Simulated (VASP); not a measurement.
# MoS2: band edges, masses and strain, part 8 of 10

Wanted: where the band edges of MoS2 lie, how heavy the carriers are and how strain moves the gap. The start is a cell from a database of measured crystal structures.

VASP 6.6.1, plane waves and PAW; the level of theory is named at each step.

So far. Step 16 (Bands of the strained cell, strain along x 0.5 %): On this path the gap is indirect, 0.88 eV, with the valence top at Z and the conduction bottom between X and Γ. The least direct gap is 1.71 eV. Step 18 (Bands of the strained cell): The run ends at a pressure of -0.55 GPa, with forces up to 7.0e-4 eV/Å.

## 20. Bands of the strained cell

Level of this step: PBEsol; plane waves and PAW (Mo_sv, S) (VASP).

Input file INCAR:

```
SYSTEM = MoS2
PREC = Accurate
ENCUT = 400
EDIFF = 1E-06
NELM = 100
ISMEAR = 0
SIGMA = 0.02
LREAL = .FALSE.
ALGO = Normal
GGA = PS
NBANDS = 26
LASPH = .TRUE.
LORBIT = 11
LWAVE = .FALSE.
LCHARG = .FALSE.
KPAR = 4
ISIF = 2
```

Input file POSCAR:

```
MoS2
1.0
    1.5799999400      0.9167744580      6.1500000000
   -1.5799999400      0.9167744580      6.1500000000
    0.0000000000     -1.8335489159      6.1500000000
Mo S
1 2
Direct
    0.0002960003      0.0002960003      0.9997013661
    0.2494037775      0.2494037775      0.2496785256
    0.4173002221      0.4173002221      0.4176201082
```

Input file KPOINTS:

```
Automatic mesh
0
Gamma
10 10 10
0 0 0
```

Input file KPOINTS_OPT:

```
Line mode
16
Line-mode
Reciprocal
  0.00000000   0.00000000   0.00000000 GAMMA
 -0.50000000  -0.50000000   0.00000000 Y

 -0.50000000  -0.50000000   0.00000000 Y
 -0.34074052  -0.34074052   0.18148105 F

 -0.34074052  -0.34074052   0.18148105 F
  0.00000000   0.00000000   0.50000000 L

  0.00000000   0.00000000   0.50000000 L
 -0.18216113   0.18216113   0.50000000 I

  0.18216113   0.81783887   0.50000000 I1
  0.50000000   0.50000000   0.50000000 Z

  0.50000000   0.50000000   0.50000000 Z
  0.34074052   0.34074052   0.81851895 F1

 -0.50000000  -0.50000000   0.00000000 Y
 -0.66016012  -0.33983988   0.00000000 X1

 -0.33983988   0.33983988   0.00000000 X
  0.00000000   0.00000000   0.00000000 GAMMA

  0.00000000   0.00000000   0.00000000 GAMMA
 -0.50000000   0.00000000   0.00000000 N

  0.00000000   0.50000000   0.50000000 M
  0.00000000   0.00000000   0.00000000 GAMMA
```

The projector-augmented-wave data sets are Mo_sv and S (PBE family, release 64).

The run is started by

```console
$ mpirun -np 4 vasp_std
```

The program printed:

```text
[... set-up lines as in an earlier step ...]
 entering main loop
       N       E                     dE             d eps       ncg     rms          rms(c)
DAV:   1     0.145061729188E+03    0.14506E+03   -0.11282E+04 14968   0.776E+02
DAV:   2    -0.196850459211E+02   -0.16475E+03   -0.15881E+03 17902   0.235E+02
DAV:   3    -0.248696803004E+02   -0.51846E+01   -0.51479E+01 18006   0.392E+01
DAV:   4    -0.249127313309E+02   -0.43051E-01   -0.43033E-01 17792   0.394E+00
[...]
DAV:  12    -0.234417905916E+02    0.15751E-04   -0.45182E-05 15994   0.326E-02    0.294E-02
DAV:  13    -0.234417969005E+02   -0.63089E-05   -0.64848E-06 15852   0.124E-02    0.633E-03
DAV:  14    -0.234417969295E+02   -0.28971E-07   -0.52590E-07 13676   0.363E-03
   1 F= -.23441797E+02 E0= -.23441797E+02  d E =-.185960E-75
 Start KPOINTS_OPT (optional k-point list driver)
k-point batch [1-160\160]
       N       E                     dE             ncg
DAV:   1    -0.832614898220E+04   -0.11769E+06     8576
DAV:   2    -0.342515964987E+05   -0.25925E+05    10218
DAV:   3    -0.350379840185E+05   -0.78639E+03    10100
DAV:   4    -0.350445036637E+05   -0.65196E+01    10094
DAV:   5    -0.350445861552E+05   -0.82492E-01    10148
DAV:   6    -0.350445876268E+05   -0.14716E-02    10268
DAV:   7    -0.350445876585E+05   -0.31664E-04    10066
DAV:   8    -0.350445876592E+05   -0.68812E-06     7402
```

Elapsed: 1.8 min, on 4 MPI ranks of Intel Xeon 6975P-C (Granite Rapids), shared host; peak memory 2.1 GiB; 7.1 min of CPU time.

Parts of OUTCAR (step 20):

```text
  Total       -0.6223602     -0.8959819      0.0173732      0.0000000      0.0045432      0.0000000
  in kB      -18.6554816    -26.8573947      0.5207693      0.0000000      0.1361840      0.0000000
  external PRESSURE =     -14.9973690 kB  Pullay stress =       0.0000000 kB

 POSITION                                       TOTAL-FORCE (eV/Angst)
 -----------------------------------------------------------------------------------
      0.00000     -1.83246      6.15180         0.000000     -0.000572      0.000086
      0.00000     -0.00050      4.60319         0.000000      0.000492     -0.000453
      0.00000     -0.00059      7.70116         0.000000      0.000080      0.000367
 -----------------------------------------------------------------------------------
    total drift:                                0.000000     -0.000044      0.000065

  FREE ENERGIE OF THE ION-ELECTRON SYSTEM (eV)
  ---------------------------------------------------
  free  energy   TOTEN  =       -23.4417969295 eV

  energy  without entropy=      -23.4417969295  energy(sigma->0) =      -23.44179693

[... 2 parts as in an earlier step ...]

[... 1 further part left out ...]
[key lines of the parts left out:]
E-fermi :   7.7638
```

The electronic bands at the labelled points (eV, zero at the valence-band top; v1 is the highest filled band, c1 the lowest empty one):

```tsv
point	v4	v3	v2	v1	c1	c2	c3	c4
Γ	-2.32	-2.28	-1.23	-1.20	2.00	2.03	2.41	2.45
0.53 of the way	-3.32	-2.47	-2.10	-1.49	1.36	1.59	2.61	3.27
Y	-3.91	-2.94	-1.79	-1.34	1.53	2.11	2.96	3.90
0.53 of the way	-3.91	-2.91	-1.78	-1.35	1.53	2.12	2.98	3.86
F	-3.92	-2.82	-1.75	-1.37	1.53	2.14	3.03	3.79
0.47 of the way	-3.96	-2.55	-1.66	-1.44	1.56	2.06	3.28	3.59
L	-3.98	-2.36	-1.60	-1.52	1.57	1.98	3.44	3.47
0.53 of the way	-3.78	-3.29	-2.60	-1.07	1.31	2.28	2.60	4.01
I	-4.40	-3.79	-2.81	-0.79	0.99	2.25	2.98	4.19
jump to I1	-4.40	-3.79	-2.81	-0.79	0.99	2.25	2.98	4.19
0.53 of the way	-3.88	-2.77	-1.92	-1.45	1.45	1.73	2.17	3.42
Z	-3.41	-2.29	-2.25	0.00	2.10	2.12	2.27	2.32
0.47 of the way	-3.10	-2.71	-2.31	-1.24	1.71	1.94	2.06	3.07
F1	-3.92	-2.82	-1.75	-1.37	1.53	2.14	3.03	3.79
jump to Y	-3.91	-2.94	-1.79	-1.34	1.53	2.11	2.96	3.90
0.47 of the way	-4.03	-3.11	-2.77	-1.06	1.50	2.34	3.04	3.52
X1	-4.40	-3.70	-2.88	-0.77	0.94	2.25	2.97	4.21
jump to X	-4.40	-3.70	-2.88	-0.77	0.94	2.25	2.97	4.21
0.47 of the way	-3.81	-2.81	-1.68	-1.55	0.88	1.81	2.31	3.72
Γ	-2.32	-2.28	-1.23	-1.20	2.00	2.03	2.41	2.45
0.53 of the way	-3.41	-2.46	-1.75	-1.61	1.21	1.71	2.67	3.07
N	-4.04	-2.35	-1.65	-1.49	1.58	1.99	3.43	3.45
jump to M	-3.96	-2.92	-1.84	-1.32	1.53	2.12	2.95	3.88
0.53 of the way	-3.21	-2.69	-1.89	-1.30	1.33	1.66	2.43	3.08
Γ	-2.32	-2.28	-1.23	-1.20	2.00	2.03	2.41	2.45
```

Of the projections kept (Mo, S), the largest for each band there; the rest of the weight can lie on other orbitals:

```tsv
point	v4	v3	v2	v1	c1	c2	c3	c4
Γ	Mo 0.62	Mo 0.62	S 0.77	Mo 0.70	S 0.51	S 0.51	S 0.61	S 0.61
Y	Mo 0.58	S 0.73	S 0.83	Mo 0.65	Mo 0.96	Mo 0.91	Mo 0.68	Mo 0.58
F	Mo 0.58	S 0.72	S 0.82	Mo 0.67	Mo 0.96	Mo 0.90	Mo 0.66	Mo 0.59
L	Mo 0.57	S 0.72	S 0.81	Mo 0.72	Mo 0.95	Mo 0.92	Mo 0.64	Mo 0.61
I	S 0.65	S 0.78	S 0.67	Mo 0.84	Mo 0.92	Mo 0.79	Mo 0.79	Mo 0.70
I1	S 0.65	S 0.78	S 0.67	Mo 0.84	Mo 0.92	Mo 0.79	Mo 0.79	Mo 0.70
```

Between step 8 and this run (strain along y 0.5 %) the value for the least gap on mesh and path moves from 0.883 eV to 0.879 eV.

## 21. Strained cell, atoms relaxed

Changes to INCAR since step 20:

```diff
@@ -10,3 +10,3 @@
 GGA = PS
-NBANDS = 26
+NBANDS = 19
 LASPH = .TRUE.
@@ -16,2 +16,5 @@
 KPAR = 4
+IBRION = 2
+NSW = 30
 ISIF = 2
+EDIFFG = -0.003
```

Input file POSCAR:

```
MoS2
1.0
    1.5799999400      0.9122133910      6.1192500000
   -1.5799999400      0.9122133910      6.1192500000
    0.0000000000     -1.8244267820      6.1192500000
Mo S
1 2
Direct
    0.0000969778      0.0000969778      0.0000969778
    0.2493547625      0.2493547625      0.2493547625
    0.4175482597      0.4175482597      0.4175482597
```

KPOINTS is that of step 20.

The run is started by

```console
$ mpirun -np 4 vasp_std
```

The program printed:

```text
[... set-up lines as in an earlier step ...]
 entering main loop
       N       E                     dE             d eps       ncg     rms          rms(c)
DAV:   1     0.146449542287E+03    0.14645E+03   -0.11890E+04  4584   0.106E+03
DAV:   2    -0.193965210809E+02   -0.16585E+03   -0.16208E+03  5616   0.290E+02
DAV:   3    -0.248377717308E+02   -0.54413E+01   -0.54019E+01  5316   0.496E+01
DAV:   4    -0.248962385644E+02   -0.58467E-01   -0.58440E-01  5642   0.548E+00
[...]
DAV:  12    -0.234428531183E+02    0.16938E-04   -0.70948E-05  5038   0.546E-02    0.208E-02
DAV:  13    -0.234428625451E+02   -0.94268E-05   -0.16417E-05  4870   0.232E-02    0.753E-03
DAV:  14    -0.234428625985E+02   -0.53445E-07   -0.93930E-07  3218   0.615E-03
   1 F= -.23442863E+02 E0= -.23442863E+02  d E =-.234429E+02
[...]
N       E                     dE             d eps       ncg     rms          rms(c)
DAV:   1    -0.234436201008E+02   -0.75756E-03   -0.10256E-01  4414   0.151E+00    0.316E-01
DAV:   2    -0.234439627336E+02   -0.34263E-03   -0.46019E-03  5203   0.380E-01    0.167E-01
DAV:   3    -0.234439544041E+02    0.83295E-05   -0.98192E-05  5285   0.670E-02    0.874E-02
DAV:   4    -0.234439534600E+02    0.94413E-06   -0.70660E-05  5057   0.473E-02    0.290E-02
DAV:   5    -0.234439490976E+02    0.43623E-05   -0.23252E-05  4888   0.285E-02    0.523E-03
DAV:   6    -0.234439488381E+02    0.25953E-06   -0.11253E-06  3462   0.694E-03
   2 F= -.23443949E+02 E0= -.23443949E+02  d E =-.108624E-02
 trial-energy change:   -0.001086  1 .order   -0.001090   -0.002091   -0.000088
 step:   1.0439(harm=  1.0439)  dis= 0.00741  next Energy=   -23.443954 (dE=-0.109E-02)
[...]
N       E                     dE             d eps       ncg     rms          rms(c)
DAV:   1    -0.234439503666E+02   -0.12690E-05   -0.20460E-04  4516   0.670E-02    0.144E-02
DAV:   2    -0.234439510149E+02   -0.64828E-06   -0.96108E-06  5203   0.172E-02
   3 F= -.23443951E+02 E0= -.23443951E+02  d E =-.108842E-02
[...]
reached required accuracy - stopping structural energy minimisation
```

Elapsed: 45 s, on 4 MPI ranks; peak memory 1.2 GiB; 2.9 min of CPU time.

From OUTCAR (step 21):

```text
  Total       -0.5110440     -0.5110440      0.0850558      0.0000000      0.0000000     -0.0000000
  in kB      -15.4726940    -15.4726940      2.5752040      0.0000000      0.0000000     -0.0000000
  external PRESSURE =      -9.4567280 kB  Pullay stress =       0.0000000 kB

 POSITION                                       TOTAL-FORCE (eV/Angst)
 -----------------------------------------------------------------------------------
      0.00000      0.00000      0.00180         0.000000      0.000000     -0.001568
      0.00000      0.00000      4.57017         0.000000      0.000000      0.000879
      0.00000      0.00000      7.67265         0.000000     -0.000000      0.000688
 -----------------------------------------------------------------------------------
    total drift:                                0.000000      0.000000      0.000049

  FREE ENERGIE OF THE ION-ELECTRON SYSTEM (eV)
  ---------------------------------------------------
  free  energy   TOTEN  =       -23.4439510149 eV

  energy  without entropy=      -23.4439510149  energy(sigma->0) =      -23.44395101

[... 2 parts as in an earlier step ...]

[... 2 further parts left out ...]
[key lines of the parts left out:]
E-fermi :   7.8818
```

The relaxation ends 0.4 meV an atom lower, with a largest force of 0.0016 eV/Å.

## 22. Bands of the strained cell

Changes to INCAR since step 21:

```diff
@@ -10,3 +10,3 @@
 GGA = PS
-NBANDS = 19
+NBANDS = 26
 LASPH = .TRUE.
@@ -16,5 +16,2 @@
 KPAR = 4
-IBRION = 2
-NSW = 30
 ISIF = 2
-EDIFFG = -0.003
```

Input file POSCAR:

```
MoS2
1.0
    1.5799999400      0.9122133910      6.1192500000
   -1.5799999400      0.9122133910      6.1192500000
    0.0000000000     -1.8244267820      6.1192500000
Mo S
1 2
Direct
    0.0000978284      0.0000978284      0.0000978284
    0.2489504760      0.2489504760      0.2489504760
    0.4179516957      0.4179516957      0.4179516957
```

KPOINTS is that of step 21.

Input file KPOINTS_OPT:

```
Line mode
16
Line-mode
Reciprocal
  0.00000000   0.00000000   0.00000000 GAMMA
  0.50000000   0.00000000   0.00000000 L

  0.50000000   0.00000000   0.00000000 L
  0.50000000   0.18148179  -0.18148179 B1

  0.81851821   0.50000000   0.18148179 B
  0.50000000   0.50000000   0.50000000 Z

  0.50000000   0.50000000   0.50000000 Z
  0.00000000   0.00000000   0.00000000 GAMMA

  0.00000000   0.00000000   0.00000000 GAMMA
  0.34074089   0.00000000  -0.34074089 X

  0.65925911   0.34074089   0.00000000 Q
  0.50000000   0.50000000   0.00000000 F

  0.50000000   0.50000000   0.00000000 F
  0.65925911   0.65925911   0.18148179 P1

  0.65925911   0.65925911   0.18148179 P1
  0.50000000   0.50000000   0.50000000 Z

  0.50000000   0.00000000   0.00000000 L
  0.81851821   0.34074089   0.34074089 P
```

The run is started by

```console
$ mpirun -np 4 vasp_std
```

The program printed:

```text
[... set-up lines as in an earlier step ...]
 entering main loop
       N       E                     dE             d eps       ncg     rms          rms(c)
DAV:   1     0.145696256806E+03    0.14570E+03   -0.11184E+04  6144   0.777E+02
DAV:   2    -0.196504304736E+02   -0.16535E+03   -0.15935E+03  7352   0.235E+02
DAV:   3    -0.248599875866E+02   -0.52096E+01   -0.51730E+01  7398   0.394E+01
DAV:   4    -0.249032060446E+02   -0.43218E-01   -0.43200E-01  7296   0.395E+00
[...]
DAV:  12    -0.234439451919E+02    0.15972E-04   -0.44227E-05  6592   0.323E-02    0.300E-02
DAV:  13    -0.234439508802E+02   -0.56883E-05   -0.61127E-06  6528   0.122E-02    0.653E-03
DAV:  14    -0.234439508990E+02   -0.18717E-07   -0.53114E-07  5566   0.367E-03
   1 F= -.23443951E+02 E0= -.23443951E+02  d E =-.729649E-93
 Start KPOINTS_OPT (optional k-point list driver)
k-point batch [1-116\144]
       N       E                     dE             ncg
DAV:   1    -0.860990205561E+04   -0.83162E+05     6216
DAV:   2    -0.275211312184E+05   -0.18911E+05     7438
DAV:   3    -0.280854271710E+05   -0.56430E+03     7326
DAV:   4    -0.280900394959E+05   -0.46123E+01     7248
DAV:   5    -0.280900970614E+05   -0.57566E-01     7286
DAV:   6    -0.280900980831E+05   -0.10217E-02     7328
DAV:   7    -0.280900981051E+05   -0.21998E-04     7314
DAV:   8    -0.280900981055E+05   -0.46633E-06     5278
k-point batch [117-144\144]
       N       E                     dE             ncg
DAV:   1     0.528269877511E+05   -0.20832E+05     1512
DAV:   2     0.482772578472E+05   -0.45497E+04     1778
DAV:   3     0.481444768803E+05   -0.13278E+03     1824
DAV:   4     0.481433976177E+05   -0.10793E+01     1748
DAV:   5     0.481433839325E+05   -0.13685E-01     1820
DAV:   6     0.481433836855E+05   -0.24694E-03     1740
DAV:   7     0.481433836802E+05   -0.53912E-05     1828
DAV:   8     0.481433836800E+05   -0.11193E-06     1292
```

The job ended after 57 s (4 MPI ranks; peak memory 1.4 GiB).

OUTCAR, selected parts (step 22):

```text
  Total       -0.5123876     -0.5123876      0.0812375      0.0000000      0.0000000      0.0000000
  in kB      -15.5133725    -15.5133726      2.4595980      0.0000000      0.0000000      0.0000000
  external PRESSURE =      -9.5223824 kB  Pullay stress =       0.0000000 kB

 POSITION                                       TOTAL-FORCE (eV/Angst)
 -----------------------------------------------------------------------------------
      0.00000      0.00000      0.00180         0.000000     -0.000000     -0.001571
      0.00000      0.00000      4.57017         0.000000      0.000000      0.000212
      0.00000      0.00000      7.67265         0.000000      0.000000      0.001359
 -----------------------------------------------------------------------------------
    total drift:                               -0.000000      0.000000      0.000070

  FREE ENERGIE OF THE ION-ELECTRON SYSTEM (eV)
  ---------------------------------------------------
  free  energy   TOTEN  =       -23.4439508990 eV

  energy  without entropy=      -23.4439508990  energy(sigma->0) =      -23.44395090

[... 2 parts as in an earlier step ...]

[... 1 further part left out ...]
[key lines of the parts left out:]
E-fermi :   7.9268
```

The run ends at a pressure of -0.95 GPa, with forces up to 0.0016 eV/Å.

## 23. Strained cell, atoms relaxed

Changes to INCAR since step 22:

```diff
@@ -10,3 +10,3 @@
 GGA = PS
-NBANDS = 26
+NBANDS = 19
 LASPH = .TRUE.
@@ -16,2 +16,5 @@
 KPAR = 4
+IBRION = 2
+NSW = 30
 ISIF = 2
+EDIFFG = -0.003
```

Input file POSCAR:

```
MoS2
1.0
    1.5799999400      0.9122133910      6.1807500000
   -1.5799999400      0.9122133910      6.1807500000
    0.0000000000     -1.8244267820      6.1807500000
Mo S
1 2
Direct
    0.0000969778      0.0000969778      0.0000969778
    0.2493547625      0.2493547625      0.2493547625
    0.4175482597      0.4175482597      0.4175482597
```

KPOINTS is that of step 22.

The run is started by

```console
$ mpirun -np 4 vasp_std
```

The program printed:

```text
[... set-up lines as in an earlier step ...]
 entering main loop
       N       E                     dE             d eps       ncg     rms          rms(c)
DAV:   1     0.150015955105E+03    0.15002E+03   -0.11818E+04  4544   0.106E+03
DAV:   2    -0.191219407528E+02   -0.16914E+03   -0.16509E+03  5559   0.292E+02
DAV:   3    -0.248502894301E+02   -0.57283E+01   -0.56799E+01  5399   0.505E+01
DAV:   4    -0.249120909073E+02   -0.61801E-01   -0.61769E-01  5563   0.554E+00
[...]
DAV:  12    -0.234443164888E+02    0.21571E-04   -0.95897E-05  5058   0.654E-02    0.280E-02
DAV:  13    -0.234443269329E+02   -0.10444E-04   -0.19651E-05  4848   0.259E-02    0.899E-03
DAV:  14    -0.234443269720E+02   -0.39078E-07   -0.13984E-06  3350   0.739E-03
   1 F= -.23444327E+02 E0= -.23444327E+02  d E =-.234443E+02
[...]
N       E                     dE             d eps       ncg     rms          rms(c)
DAV:   1    -0.234450800506E+02   -0.75312E-03   -0.98567E-02  4423   0.147E+00    0.318E-01
DAV:   2    -0.234454184733E+02   -0.33842E-03   -0.44336E-03  5219   0.372E-01    0.163E-01
DAV:   3    -0.234454109018E+02    0.75715E-05   -0.94914E-05  5261   0.656E-02    0.862E-02
DAV:   4    -0.234454118786E+02   -0.97688E-06   -0.70150E-05  5032   0.472E-02    0.303E-02
DAV:   5    -0.234454076496E+02    0.42291E-05   -0.23845E-05  4893   0.288E-02    0.519E-03
DAV:   6    -0.234454072811E+02    0.36845E-06   -0.12090E-06  3580   0.714E-03
   2 F= -.23445407E+02 E0= -.23445407E+02  d E =-.108031E-02
 trial-energy change:   -0.001080  1 .order   -0.001071   -0.002010   -0.000132
 step:   1.0682(harm=  1.0704)  dis= 0.00743  next Energy=   -23.445412 (dE=-0.108E-02)
[...]
N       E                     dE             d eps       ncg     rms          rms(c)
DAV:   1    -0.234454105942E+02   -0.29446E-05   -0.46705E-04  4495   0.101E-01    0.218E-02
DAV:   2    -0.234454124823E+02   -0.18881E-05   -0.21832E-05  5207   0.259E-02    0.109E-02
DAV:   3    -0.234454124892E+02   -0.69672E-08   -0.39780E-07  2909   0.443E-03
   3 F= -.23445412E+02 E0= -.23445412E+02  d E =-.108552E-02
[...]
reached required accuracy - stopping structural energy minimisation
```

Wall time 47 s (4 MPI ranks); peak memory 1.2 GiB; 3.1 min of CPU time.

OUTCAR, selected parts (step 23):

```text
  Total       -0.5432922     -0.5432922     -0.0109276      0.0000000      0.0000000      0.0000000
  in kB      -16.2853886    -16.2853886     -0.3275575      0.0000000      0.0000000      0.0000000
  external PRESSURE =     -10.9661115 kB  Pullay stress =       0.0000000 kB

 POSITION                                       TOTAL-FORCE (eV/Angst)
 -----------------------------------------------------------------------------------
      0.00000      0.00000      0.00182         0.000000      0.000000      0.000438
      0.00000      0.00000      4.63103         0.000000     -0.000000      0.000286
      0.00000      0.00000      7.73484         0.000000     -0.000000     -0.000724
 -----------------------------------------------------------------------------------
    total drift:                               -0.000000      0.000000      0.000103

  FREE ENERGIE OF THE ION-ELECTRON SYSTEM (eV)
  ---------------------------------------------------
  free  energy   TOTEN  =       -23.4454124892 eV

  energy  without entropy=      -23.4454124892  energy(sigma->0) =      -23.44541249

[... 2 parts as in an earlier step ...]

[... 2 further parts left out ...]
[key lines of the parts left out:]
E-fermi :   7.7455
```

The relaxation ends 0.4 meV an atom lower, with a largest force of 7.2e-4 eV/Å.

(Part 8 of 10 ends here.)

[Lines on the potential files, build, host, timing and source positions are cut from VASP's logs without a mark.]

[Logs are printed without paths, hosts, clocks, repeated set-up lines and the standing remarks that a program may print on its own settings, such as how far it seeks lower states.]

[Hosts, paths, dates, database ids (printed as entryN), source tags and the programs' standing remarks are cut or masked in the printed files.]

[In band tables of VASP the shares of atoms and orbitals are scaled to a sum of 1 inside the atoms' spheres.]
